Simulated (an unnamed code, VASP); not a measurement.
# Si54N73 (start site: N_i (4-fold void)): VASP beside the unnamed code

Aim: how closely do two programs agree when they are given the same cell, functional and k mesh? Of the first pair: The structure shown is the start of the unnamed-code relaxation below; VASP solves that cell, so the two are compared at the walk's first step.

Calculated with the unnamed code; plane waves, with VASP 6.6.1 beside it; PBEsol.

### Step 1. The structure

The cell holds 127 atoms: 54 Si and 73 N. Cell: a = 13.206 Å, b = 13.206 Å, c = 8.731 Å, α = 90.0°, β = 90.0°, γ = 120.0°. It derives from Si3N4 (Si3N4 (P6_3/m)). Nearest the centre at fractional (0.354, 0.639, 0.218): N127 at 0.05 Å, N65 at 2.17 Å, N61 at 2.20 Å, Si2 at 2.25 Å, N71 at 2.26 Å, Si5 at 2.53 Å, N89 at 2.55 Å, Si11 at 2.80 Å. The cell carries charge −1.

### Step 2. The unnamed code: relaxation, PBEsol

The unnamed code runs on its PAW soft_1 files.

The two programs are compared at the cell with which this relaxation starts, whose forces are those of its first step.

The input, input.yaml:

```yaml
crystal:
  lattice:
    - [11.43668588, 6.60297367, 0.0]
    - [-11.43668588, 6.60297367, 0.0]
    - [0.0, 0.0, 8.73076733]
  atoms:
    - { symbol: Si, position: [0.01950046, 0.80655545, 0.25] }
    - { symbol: Si, position: [0.3528338, 0.47322211, 0.25] }
    - { symbol: Si, position: [0.68616713, 0.13988878, 0.25] }
    - { symbol: Si, position: [0.21294502, 0.01950046, 0.08333333] }
    - { symbol: Si, position: [0.54627835, 0.68616713, 0.08333333] }
    - { symbol: Si, position: [0.87961168, 0.3528338, 0.08333333] }
    - { symbol: Si, position: [0.13988878, 0.45372165, 0.08333333] }
    - { symbol: Si, position: [0.47322211, 0.12038832, 0.08333333] }
    - { symbol: Si, position: [0.80655545, 0.78705498, 0.08333333] }
    - { symbol: Si, position: [0.19344455, 0.21294502, 0.25] }
    - { symbol: Si, position: [0.52677789, 0.87961168, 0.25] }
    - { symbol: Si, position: [0.86011122, 0.54627835, 0.25] }
    - { symbol: Si, position: [0.12038832, 0.6471662, 0.25] }
    - { symbol: Si, position: [0.45372165, 0.31383287, 0.25] }
    - { symbol: Si, position: [0.78705498, 0.98049954, 0.25] }
    - { symbol: Si, position: [0.31383287, 0.86011122, 0.08333333] }
    - { symbol: Si, position: [0.6471662, 0.52677789, 0.08333333] }
    - { symbol: Si, position: [0.98049954, 0.19344455, 0.08333333] }
    - { symbol: "N", position: [0.0, 0.66666667, 0.25] }
    - { symbol: "N", position: [0.33333333, 0.33333333, 0.25] }
    - { symbol: "N", position: [0.66666667, 0.0, 0.25] }
    - { symbol: "N", position: [0.0, 0.33333333, 0.08333333] }
    - { symbol: "N", position: [0.33333333, 0.0, 0.08333333] }
    - { symbol: "N", position: [0.66666667, 0.66666667, 0.08333333] }
    - { symbol: "N", position: [0.21345843, 0.45653274, 0.25] }
    - { symbol: "N", position: [0.54679176, 0.12319941, 0.25] }
    - { symbol: "N", position: [0.8801251, 0.78986608, 0.25] }
    - { symbol: "N", position: [0.09025902, 0.8801251, 0.08333333] }
    - { symbol: "N", position: [0.42359235, 0.54679176, 0.08333333] }
    - { symbol: "N", position: [0.75692569, 0.21345843, 0.08333333] }
    - { symbol: "N", position: [0.12319941, 0.57640765, 0.08333333] }
    - { symbol: "N", position: [0.45653274, 0.24307431, 0.08333333] }
    - { symbol: "N", position: [0.78986608, 0.90974098, 0.08333333] }
    - { symbol: "N", position: [0.21013392, 0.09025902, 0.25] }
    - { symbol: "N", position: [0.54346726, 0.75692569, 0.25] }
    - { symbol: "N", position: [0.87680059, 0.42359235, 0.25] }
    - { symbol: "N", position: [0.1198749, 0.21013392, 0.08333333] }
    - { symbol: "N", position: [0.45320824, 0.87680059, 0.08333333] }
    - { symbol: "N", position: [0.78654157, 0.54346726, 0.08333333] }
    - { symbol: "N", position: [0.24307431, 0.78654157, 0.25] }
    - { symbol: "N", position: [0.57640765, 0.45320824, 0.25] }
    - { symbol: "N", position: [0.90974098, 0.1198749, 0.25] }
    - { symbol: Si, position: [0.01950046, 0.80655545, 0.58333333] }
    - { symbol: Si, position: [0.3528338, 0.47322211, 0.58333333] }
    - { symbol: Si, position: [0.68616713, 0.13988878, 0.58333333] }
    - { symbol: Si, position: [0.21294502, 0.01950046, 0.41666667] }
    - { symbol: Si, position: [0.54627835, 0.68616713, 0.41666667] }
    - { symbol: Si, position: [0.87961168, 0.3528338, 0.41666667] }
    - { symbol: Si, position: [0.13988878, 0.45372165, 0.41666667] }
    - { symbol: Si, position: [0.47322211, 0.12038832, 0.41666667] }
    - { symbol: Si, position: [0.80655545, 0.78705498, 0.41666667] }
    - { symbol: Si, position: [0.19344455, 0.21294502, 0.58333333] }
    - { symbol: Si, position: [0.52677789, 0.87961168, 0.58333333] }
    - { symbol: Si, position: [0.86011122, 0.54627835, 0.58333333] }
    - { symbol: Si, position: [0.12038832, 0.6471662, 0.58333333] }
    - { symbol: Si, position: [0.45372165, 0.31383287, 0.58333333] }
    - { symbol: Si, position: [0.78705498, 0.98049954, 0.58333333] }
    - { symbol: Si, position: [0.31383287, 0.86011122, 0.41666667] }
    - { symbol: Si, position: [0.6471662, 0.52677789, 0.41666667] }
    - { symbol: Si, position: [0.98049954, 0.19344455, 0.41666667] }
    - { symbol: "N", position: [0.0, 0.66666667, 0.58333333] }
    - { symbol: "N", position: [0.33333333, 0.33333333, 0.58333333] }
    - { symbol: "N", position: [0.66666667, 0.0, 0.58333333] }
    - { symbol: "N", position: [0.0, 0.33333333, 0.41666667] }
    - { symbol: "N", position: [0.33333333, 0.0, 0.41666667] }
    - { symbol: "N", position: [0.66666667, 0.66666667, 0.41666667] }
    - { symbol: "N", position: [0.21345843, 0.45653274, 0.58333333] }
    - { symbol: "N", position: [0.54679176, 0.12319941, 0.58333333] }
    - { symbol: "N", position: [0.8801251, 0.78986608, 0.58333333] }
    - { symbol: "N", position: [0.09025902, 0.8801251, 0.41666667] }
    - { symbol: "N", position: [0.42359235, 0.54679176, 0.41666667] }
    - { symbol: "N", position: [0.75692569, 0.21345843, 0.41666667] }
    - { symbol: "N", position: [0.12319941, 0.57640765, 0.41666667] }
    - { symbol: "N", position: [0.45653274, 0.24307431, 0.41666667] }
    - { symbol: "N", position: [0.78986608, 0.90974098, 0.41666667] }
    - { symbol: "N", position: [0.21013392, 0.09025902, 0.58333333] }
    - { symbol: "N", position: [0.54346726, 0.75692569, 0.58333333] }
    - { symbol: "N", position: [0.87680059, 0.42359235, 0.58333333] }
    - { symbol: "N", position: [0.1198749, 0.21013392, 0.41666667] }
    - { symbol: "N", position: [0.45320824, 0.87680059, 0.41666667] }
    - { symbol: "N", position: [0.78654157, 0.54346726, 0.41666667] }
    - { symbol: "N", position: [0.24307431, 0.78654157, 0.58333333] }
    - { symbol: "N", position: [0.57640765, 0.45320824, 0.58333333] }
    - { symbol: "N", position: [0.90974098, 0.1198749, 0.58333333] }
    - { symbol: Si, position: [0.01950046, 0.80655545, 0.91666667] }
    - { symbol: Si, position: [0.3528338, 0.47322211, 0.91666667] }
    - { symbol: Si, position: [0.68616713, 0.13988878, 0.91666667] }
    - { symbol: Si, position: [0.21294502, 0.01950046, 0.75] }
    - { symbol: Si, position: [0.54627835, 0.68616713, 0.75] }
    - { symbol: Si, position: [0.87961168, 0.3528338, 0.75] }
    - { symbol: Si, position: [0.13988878, 0.45372165, 0.75] }
    - { symbol: Si, position: [0.47322211, 0.12038832, 0.75] }
    - { symbol: Si, position: [0.80655545, 0.78705498, 0.75] }
    - { symbol: Si, position: [0.19344455, 0.21294502, 0.91666667] }
    - { symbol: Si, position: [0.52677789, 0.87961168, 0.91666667] }
    - { symbol: Si, position: [0.86011122, 0.54627835, 0.91666667] }
    - { symbol: Si, position: [0.12038832, 0.6471662, 0.91666667] }
    - { symbol: Si, position: [0.45372165, 0.31383287, 0.91666667] }
    - { symbol: Si, position: [0.78705498, 0.98049954, 0.91666667] }
    - { symbol: Si, position: [0.31383287, 0.86011122, 0.75] }
    - { symbol: Si, position: [0.6471662, 0.52677789, 0.75] }
    - { symbol: Si, position: [0.98049954, 0.19344455, 0.75] }
    - { symbol: "N", position: [0.0, 0.66666667, 0.91666667] }
    - { symbol: "N", position: [0.33333333, 0.33333333, 0.91666667] }
    - { symbol: "N", position: [0.66666667, 0.0, 0.91666667] }
    - { symbol: "N", position: [0.0, 0.33333333, 0.75] }
    - { symbol: "N", position: [0.33333333, 0.0, 0.75] }
    - { symbol: "N", position: [0.66666667, 0.66666667, 0.75] }
    - { symbol: "N", position: [0.21345843, 0.45653274, 0.91666667] }
    - { symbol: "N", position: [0.54679176, 0.12319941, 0.91666667] }
    - { symbol: "N", position: [0.8801251, 0.78986608, 0.91666667] }
    - { symbol: "N", position: [0.09025902, 0.8801251, 0.75] }
    - { symbol: "N", position: [0.42359235, 0.54679176, 0.75] }
    - { symbol: "N", position: [0.75692569, 0.21345843, 0.75] }
    - { symbol: "N", position: [0.12319941, 0.57640765, 0.75] }
    - { symbol: "N", position: [0.45653274, 0.24307431, 0.75] }
    - { symbol: "N", position: [0.78986608, 0.90974098, 0.75] }
    - { symbol: "N", position: [0.21013392, 0.09025902, 0.91666667] }
    - { symbol: "N", position: [0.54346726, 0.75692569, 0.91666667] }
    - { symbol: "N", position: [0.87680059, 0.42359235, 0.91666667] }
    - { symbol: "N", position: [0.1198749, 0.21013392, 0.75] }
    - { symbol: "N", position: [0.45320824, 0.87680059, 0.75] }
    - { symbol: "N", position: [0.78654157, 0.54346726, 0.75] }
    - { symbol: "N", position: [0.24307431, 0.78654157, 0.91666667] }
    - { symbol: "N", position: [0.57640765, 0.45320824, 0.91666667] }
    - { symbol: "N", position: [0.90974098, 0.1198749, 0.91666667] }
    - { symbol: "N", position: [0.353657, 0.639349, 0.218405] }
  host:
    repeats: [1, 1, 3]
    atoms:
      - { symbol: Si, position: [0.01950046, 0.80655545, 0.75] }
      - { symbol: Si, position: [0.3528338, 0.47322211, 0.75] }
      # ... 40 more atoms of the perfect host
total_charge: -1
basis:
  ecutwfc: 420
  xc_grid: 2
hamiltonian:
  xc: pbesol
  pseudopotentials: { kind: paw, paw: { folder: soft_1 }, xc_functional: pbe }
kpoints:
  mp_grid: { grid: [1, 1, 1], shift: [0.25, 0.25, 0.25] }
magnetization:
  spin_polarized: true
  initial_magnetization: 2
  spin_locking: { lock_magnetization: hard }
scf:
  occupations: { method: fixed }
  max_iter: 100
output:
  forces: true
  charged_corrections:
    epsilon: [4.29, 4.29, 4.37]
    static_epsilon: [8.29, 8.29, 8.25]
    defect_position: [0.353657, 0.639349, 0.218405]
relax:
  f_tol: 0.02
  max_steps: 80
  random_displacement: { amplitude: 0.05, seed: 7366 }
checkpoint:
  write: "../qm1_M2.relax.run"
  compress: false
  write_wavefunctions: true
  write_every: 100000
```

On the command line:

```console
dft run input.yaml --threads 4 --pin off --max-ram 15073MiB --backend cpu --events-out ev --progress --plain --runs-dir out
```

Numbers of over 12 decimals in the logs are rounded to 6 here.

The program printed:

```text
Engine: dft, aarch64-unknown-linux-gnu
Pseudopotentials: kind: paw
Pseudopotential: Si, paw, valence charge 4, recommended cutoff 420 eV (normal), soft_1/Si.paw
Pseudopotential: N, paw, valence charge 5, recommended cutoff 420 eV (normal), soft_1/N.paw
Functional definition: PBEsol
  exchange = pbesol_x
  correlation = pbesol_c
Crystal: 127 atoms, lattice volume = 1318.628 Å³
Basis set: ecut = 420 eV, 25805 PW (Γ), exchange–correlation on 180×180×120 points (8 copies of the dense FFT grid, shifted against one another)
Bands: 419, of which v1, the nominal top of the filled ones, is band 291 counted from 1 (290 counted from 0)
Symmetry: 1 space group operations
k-points: 1
Non-local potential: Si, projectors of the file, l = 0: 2, l = 1: 2, l = 2: 1
Non-local potential: N, projectors of the file, l = 0: 2, l = 1: 2, l = 2: 1
PAW form: soft (Blöchl's): semilocal exchange-correlation on the pseudo side does not see the compensation charge
PAW frozen core: Si, regenerated for the run's functional, and the local potential with it (the file was generated under x = pbe(κ = 0.804, μ = 0.219515), c = pbe(β = 0.066725))
PAW frozen core: N, regenerated for the run's functional, and the local potential with it (the file was generated under x = pbe(κ = 0.804, μ = 0.219515), c = pbe(β = 0.066725))
PAW one-centre angular grid: Si, 110 points (default); XC on 64 Gauss nodes
PAW one-centre angular grid: N, 110 points (default); XC on 64 Gauss nodes
Initial density: superposition of atomic densities (chi_scale 0.1, normalization cell, long waves kept (reshape's long-wave potential 0.17 eV rms))
Starting moments: Σ|m| = 2 μB on 127 of 127 sites
Initial wavefunctions: pseudopotential atomic-orbital guess
Functional: x = pbesol(κ = 0.804, μ = 0.123457), c = pbesol(β = 0.046)
SCF iter   1: F=—  HF=-61413.503197 eV  |F-HF|=—  |Δ(HF+E_count)|=         —  Δρ=7.46e-2 (↑7.36e-2 ↓7.46e-2)  dr2=2.96e2  dr2_m=1.60e0  M=2.000 μB ∫|m|=2.049 μB  β_m=0.30  ethr=3.10e-3  ⟨swp⟩=6.0  Hψ=3336  notcnv=0  defer=247
preconditioner: auto → Resta (q_TF=auto, 2.381 Å⁻¹)  ε∞=3.6  [insulator: Δε(μ)=0.533 eV  Ē_g=15.308 eV  n_scr=282 (ndim 8)  ℏωp=24.7 eV  f_vac=0.009  ε∞_Penn≈3.6]
spin=Collinear: Resta preconditioning applied to the charge; magnetization (m = ρ↑ − ρ↓) channel mixes plain (no charge-response kernel on spin).
SCF iter   2: F=—  HF=-61342.505835 eV  |F-HF|=—  |Δ(HF+E_count)|=    7.10e1  Δρ=3.88e-2 (↑3.82e-2 ↓3.88e-2)  dr2=7.53e1  dr2_m=8.20e-1  M=2.000 μB ∫|m|=2.036 μB  β_m=0.44  ethr=3.10e-3  ⟨swp⟩=3.0  Hψ=1451  notcnv=0  defer=249
SCF iter   3: F=—  HF=-61321.666140 eV  |F-HF|=—  |Δ(HF+E_count)|=    2.08e1  Δρ=1.42e-2 (↑1.41e-2 ↓1.42e-2)  dr2=5.14e0  dr2_m=1.32e-1  M=2.000 μB ∫|m|=2.396 μB  β_m=0.70  ethr=3.10e-3  ⟨swp⟩=3.5  Hψ=1314  notcnv=0  defer=248
SCF iter   4: F=—  HF=-61320.984968 eV  |F-HF|=—  |Δ(HF+E_count)|=   6.81e-1  Δρ=2.75e-3 (↑2.75e-3 ↓2.10e-3)  dr2=2.99e-1  dr2_m=9.63e-3  M=2.000 μB ∫|m|=2.234 μB  β_m=0.62  ethr=8.83e-4  ⟨swp⟩=2.5  Hψ=1296  notcnv=0  defer=252
SCF iter   5: F=—  HF=-61320.962937 eV  |F-HF|=—  |Δ(HF+E_count)|=   2.20e-2  Δρ=1.01e-3 (↑7.23e-4 ↓1.01e-3)  dr2=3.60e-2  dr2_m=1.23e-3  M=2.000 μB ∫|m|=2.188 μB  β_m=0.76  ethr=5.13e-5  ⟨swp⟩=4.0  Hψ=1167  notcnv=0  defer=252
SCF iter   6: F=—  HF=-61320.982409 eV  |F-HF|=—  |Δ(HF+E_count)|=   1.95e-2  Δρ=3.70e-4 (↑3.70e-4 ↓3.05e-4)  dr2=7.15e-3  dr2_m=2.04e-4  M=2.000 μB ∫|m|=2.129 μB  β_m=0.88  ethr=6.19e-6  ⟨swp⟩=3.0  Hψ=1012  notcnv=0  defer=252
SCF iter   7: F=—  HF=-61320.989164 eV  |F-HF|=—  |Δ(HF+E_count)|=   6.75e-3  Δρ=1.41e-4 (↑1.41e-4 ↓1.40e-4)  dr2=1.21e-3  dr2_m=6.03e-6  M=2.000 μB ∫|m|=2.112 μB  β_m=0.83  ethr=1.23e-6  ⟨swp⟩=2.5  Hψ=1156  notcnv=0  defer=252
SCF iter   8: F=—  HF=-61320.989607 eV  |F-HF|=—  |Δ(HF+E_count)|=   4.43e-4  Δρ=6.02e-5 (↑5.76e-5 ↓6.02e-5)  dr2=2.25e-4  dr2_m=2.05e-6  M=2.000 μB ∫|m|=2.112 μB  β_m=0.85  ethr=2.07e-7  ⟨swp⟩=2.0  Hψ=1147  notcnv=0  defer=252
SCF iter   9: F=—  HF=-61320.989826 eV  |F-HF|=—  |Δ(HF+E_count)|=   2.19e-4  Δρ=1.77e-5 (↑1.40e-5 ↓1.77e-5)  dr2=1.93e-5  dr2_m=5.20e-7  M=2.000 μB ∫|m|=2.112 μB  β_m=0.93  ethr=3.87e-8  ⟨swp⟩=2.0  Hψ=1006  notcnv=0  defer=252
SCF iter  10: F=-61320.989860 eV  HF=-61320.989861 eV  |F-HF|=5.59e-7  |Δ(HF+E_count)|=   3.54e-5  Δρ=7.59e-6 (↑6.32e-6 ↓7.59e-6)  dr2=2.38e-6  dr2_m=7.33e-8  M=2.000 μB ∫|m|=2.112 μB  ethr=1.72e-9  ⟨swp⟩=4.5  Hψ=2257  notcnv=0
SCF 1 converged in 10 iterations: F = -61320.989860 eV  dr2 = 2.38e-6
  greatest PAW one-centre occupation: 0.853 electrons in one spin orbital (limit 2), on the N atom at site 126 (counted from 0), in its partial waves of l = 0
relax step   1: F+E_penalty+E_count = -61320.98986046 eV  Δ(F+E_penalty+E_count) = +0.000e0 eV  max|allowed force component| = 5.145e0 eV/Å  Δτ_max = 0.0000 Å  (10 SCF iters, dr2 threshold 1.00e-5 eV, accepted)
[...]
- { symbol: N, position: [0.664655, -0.00154556, 0.249657] }
    - { symbol: N, position: [-0.00451919, 0.330426, 0.079455] }
    - { symbol: N, position: [0.333304, 0.00107054, 0.082639] }
    - { symbol: N, position: [0.669707, 0.667240, 0.081491] }
    - { symbol: N, position: [0.195601, 0.431726, 0.249596] }
    - { symbol: N, position: [0.545839, 0.123968, 0.249611] }
    - { symbol: N, position: [0.882353, 0.790829, 0.249621] }
    - { symbol: N, position: [0.091085, 0.881448, 0.083106] }
    - { symbol: N, position: [0.431527, 0.545170, 0.075447] }
    - { symbol: N, position: [0.754450, 0.212432, 0.083242] }
    - { symbol: N, position: [0.120795, 0.573769, 0.082331] }
    - { symbol: N, position: [0.454821, 0.244274, 0.084281] }
    - { symbol: N, position: [0.790692, 0.909936, 0.082658] }
    - { symbol: N, position: [0.211916, 0.095078, 0.249626] }
    - { symbol: N, position: [0.554829, 0.760750, 0.249630] }
    - { symbol: N, position: [0.874937, 0.422322, 0.249632] }
    - { symbol: N, position: [0.118292, 0.208686, 0.081963] }
    - { symbol: N, position: [0.452950, 0.876724, 0.082939] }
    - { symbol: N, position: [0.787990, 0.544481, 0.082980] }
    - { symbol: N, position: [0.240066, 0.790187, 0.249604] }
    - { symbol: N, position: [0.579072, 0.453233, 0.249622] }
    - { symbol: N, position: [0.908030, 0.118927, 0.249624] }
    - { symbol: Si, position: [0.020805, 0.807337, 0.582762] }
    - { symbol: Si, position: [0.353313, 0.472435, 0.583036] }
    - { symbol: Si, position: [0.684984, 0.139491, 0.582950] }
    - { symbol: Si, position: [0.213367, 0.021834, 0.415009] }
    - { symbol: Si, position: [0.549294, 0.686412, 0.418286] }
    - { symbol: Si, position: [0.876967, 0.351537, 0.416610] }
    - { symbol: Si, position: [0.135662, 0.449476, 0.416345] }
    - { symbol: Si, position: [0.472559, 0.122357, 0.415727] }
    - { symbol: Si, position: [0.808572, 0.787830, 0.416166] }
    - { symbol: Si, position: [0.192491, 0.212548, 0.583048] }
    - { symbol: Si, position: [0.526460, 0.879221, 0.582750] }
    - { symbol: Si, position: [0.860800, 0.547056, 0.582916] }
    - { symbol: Si, position: [0.120699, 0.646644, 0.582490] }
    - { symbol: Si, position: [0.453188, 0.313885, 0.582773] }
    - { symbol: Si, position: [0.786346, 0.979819, 0.583188] }
    - { symbol: Si, position: [0.313642, 0.860830, 0.415670] }
    - { symbol: Si, position: [0.647779, 0.526523, 0.416237] }
    - { symbol: Si, position: [0.979265, 0.191994, 0.416473] }
    - { symbol: N, position: [0.000874543, 0.667162, 0.583037] }
    - { symbol: N, position: [0.332378, 0.332267, 0.585016] }
[...]
- { symbol: Si, position: [0.020800, 0.807334, 0.916505] }
    - { symbol: Si, position: [0.353298, 0.472418, 0.916213] }
    - { symbol: Si, position: [0.684981557433, 0.139484, 0.916310] }
    - { symbol: Si, position: [0.213295, 0.019822, 0.749622] }
    - { symbol: Si, position: [0.545952, 0.685647, 0.749625] }
    - { symbol: Si, position: [0.879168, 0.352586, 0.749632] }
[...]
- { symbol: Si, position: [0.526464, 0.879220, 0.916529] }
    - { symbol: Si, position: [0.860796, 0.547058, 0.916365] }
    - { symbol: Si, position: [0.120697, 0.646644, 0.916739] }
    - { symbol: Si, position: [0.453186, 0.313876, 0.916476] }
    - { symbol: Si, position: [0.786348, 0.979816, 0.916078] }
    - { symbol: Si, position: [0.313507, 0.859716, 0.749613] }
    - { symbol: Si, position: [0.647624, 0.526340, 0.749624] }
    - { symbol: Si, position: [0.979699, 0.193100, 0.749625] }
[...]
- { symbol: N, position: [0.875270, 0.423094, 0.915954] }
    - { symbol: N, position: [0.118551, 0.209149, 0.749636] }
    - { symbol: N, position: [0.452858, 0.876297, 0.749639] }
    - { symbol: N, position: [0.787920, 0.545307, 0.749641] }
    - { symbol: N, position: [0.243090, 0.786428, 0.916687] }
    - { symbol: N, position: [0.577791, 0.452130, 0.915885] }
    - { symbol: N, position: [0.908586, 0.118999, 0.915689] }
    - { symbol: N, position: [0.339882, 0.631520, 0.249672] }
```

It took 9.3 min on 4 threads of Arm Neoverse V2, shared host; peak memory 5.6 GiB.

Reading the cycles: dr2 is the Hartree energy of the density residual (eV), the measure of convergence; HF is the Harris–Foulkes estimate of the energy, which meets the free energy F at convergence.

[end of part 1 of 2]

[Lines on the potential files, build, host, timing and source positions are cut from VASP's logs without a mark.]

[Logs are printed without paths, hosts, clocks, repeated set-up lines and the standing remarks that a program may print on its own settings, such as how far it seeks lower states.]

[Hosts, paths, dates, database ids (printed as entryN), source tags and the programs' standing remarks are cut or masked in the printed files.]

[VASP runs that did not converge can be left out without a line of their own.]
